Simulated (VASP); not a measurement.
# GaAs, relaxation of the atoms: which settings are enough?

GaAs, P1 (no. 1), 8 atoms in the cell. PBE, relaxation of the atoms; PAW potentials As, Ga_d (PBE set). VASP 6.6.1.

Wanted: energy within 1 meV/atom; two shortest distances of each atom within 0.01 Å.

POSCAR:
```
GaAs
1.0
    5.6537000000      0.0000000000      0.0000000000
    0.0000000000      5.6537000000      0.0000000000
    0.0000000000      0.0000000000      5.6537000000
As Ga
4 4
Direct
    0.7579040000      0.7550900000      0.7510950000
    0.2377000000      0.2561160000      0.7525160000
    0.2470890000      0.7521430000      0.2515140000
    0.7572740000      0.2453700000      0.2537460000
   -0.0053550000     -0.0069750000     -0.0088620000
    0.5110080000      0.4955080000     -0.0065380000
    0.4940880000     -0.0081300000      0.4971460000
    0.0002920000      0.5108790000      0.5093830000
```

The series start from Force threshold EDIFFG (eV/Å): -0.02; Electronic threshold EDIFF (eV): 1e-6; Relaxation method: conjugate gradient, POTIM 0.5; Mixing and least electronic steps: default. Each series keeps the choices made before it, and each single choice may use up half of a tolerance.

## Force threshold EDIFFG (eV/Å)

| Force threshold EDIFFG (eV/Å) | Energy less reference (meV/atom) | Two shortest distances of each atom, largest deviation (Å) | Time (s) |
|---|---|---|---|
| -0.1 | 0.6 | 0.003 | 17 |
| -0.05 | 0.0 | 0.001 | 39 |
| -0.03 | 0.0 | 0.001 | 38 |
| -0.02 | 0.0 | 0.001 | 43 |
| -0.01 | 0.0 | 0.000 | 40 |
| -0.005 | 0.0 | 0.000 | 44 |
| -0.002 (reference) | 0.0 | 0.000 | 48 |

## Electronic threshold EDIFF (eV)

| Electronic threshold EDIFF (eV) | Energy less reference (meV/atom) | Two shortest distances of each atom, largest deviation (Å) | SCF iterations | Time (s) |
|---|---|---|---|---|
| 0.001 | 0.4 | 0.004 | 38 | 22 |
| 0.0001 | 0.5 | 0.004 | 34 | 16 |
| 1e-5 | 0.5 | 0.004 | 41 | 18 |
| 1e-6 | 0.0 | 0.000 | 91 | 39 |
| 1e-7 (reference) | 0.0 | 0.000 | 97 | 39 |

## Relaxation method

| Relaxation method | Energy less reference (meV/atom) | Two shortest distances of each atom, largest deviation (Å) | SCF iterations | Time (s) |
|---|---|---|---|---|
| conjugate gradient, POTIM 0.5 | 0.0 | 0.000 | 38 | 22 |
| conjugate gradient, POTIM 0.2 | 0.1 | 0.001 | 40 | 21 |
| conjugate gradient, POTIM 1.0 | -0.2 | 0.002 | 82 | 44 |
| quasi-Newton, POTIM 0.5 | 0.2 | 0.002 | 19 | 8.9 |
| quasi-Newton, POTIM 0.3, 10 steps kept | 0.2 | 0.002 | 23 | 11 |
| quasi-Newton, POTIM 0.5, at least 5 electronic steps | 0.1 | 0.002 | 25 | 10 |
| damped dynamics, POTIM 0.2, SMASS 0.4 | -0.3 | 0.001 | 42 | 21 |
| damped dynamics, POTIM 0.4, SMASS 0.8 | -0.2 | 0.001 | 32 | 15 |
| velocity quench, POTIM 0.1 | -0.1 | 0.001 | 29 | 13 |

## Mixing and least electronic steps

| Mixing and least electronic steps | Energy less reference (meV/atom) | Two shortest distances of each atom, largest deviation (Å) | SCF iterations | Time (s) |
|---|---|---|---|---|
| default | 0.0 | 0.000 | 19 | 8.9 |
| MAXMIX 40 | 0.0 | 0.001 | 19 | 9.1 |
| NELMIN 4 | -0.1 | 0.001 | 26 | 12 |
| NELMIN 4, MAXMIX 40 | 0.0 | 0.001 | 22 | 9.7 |
| ALGO Fast | -0.1 | 0.001 | 26 | 12 |

## Question

The rows run from the loosest to the tightest. For each series: choose the loosest value from which every tighter one stays within half of the tolerance; for a choice without an order, such as the algorithm, keep the first row unless others stay within half of the tolerance and are at least 30 % faster, and then take the fastest.

## Answer

- Force threshold EDIFFG (eV/Å): -0.05
- Electronic threshold EDIFF (eV): 0.001
- Relaxation method: quasi-Newton, POTIM 0.5
- Mixing and least electronic steps: default

## All choices together

| Input | Energy less reference (meV/atom) | Two shortest distances of each atom, largest deviation (Å) | Time (s) |
|---|---|---|---|
| program defaults (naive) | 0.6 | 0.004 | 14 |
| chosen settings | 0.6 | 0.006 | 8.9 |
| reference settings throughout | 0.0 | 0.000 | 44 |

The tolerance is met.

## The input

INCAR:
```
ALGO = Normal
EDIFF = 0.001
EDIFFG = -0.05
ENCUT = 350
IBRION = 1
ISIF = 2
ISMEAR = 0
KPAR = 8
LASPH = True
LCHARG = False
LREAL = False
LWAVE = False
NELM = 100
NSW = 150
POTIM = 0.5
PREC = Normal
SIGMA = 0.05
```

KPOINTS:
```
k-points
0
Gamma
  3 3 3
```

Commands:
```
cat potpaw_PBE.64/As/POTCAR potpaw_PBE.64/Ga_d/POTCAR > POTCAR
mpirun -np 8 vasp_std > vasp.out
```

The naive input happens to agree within the tolerance here, in 14 s.

The chosen input took VASP 6.6.1 8.9 s on 8 cores (AMD EPYC 9R45 (Zen 5)), a shared host.

## An input that fails: ionic step far too long

VASP's message: internal error in: us.F  at line: 1398 internal ERROR SETYLM_AUG: 39 -42 32 32 38 1 -43 If you are not a developer, you should not encounter this problem. Please submit a bug report.

Changed tags against the starting input:
```
- NELM = 100
- IBRION = 2
- NSW = 150
- POTIM = 0.5
+ NELM = 60
+ IBRION = 3
+ NSW = 30
+ POTIM = 5.0
+ SMASS = 0.4
```
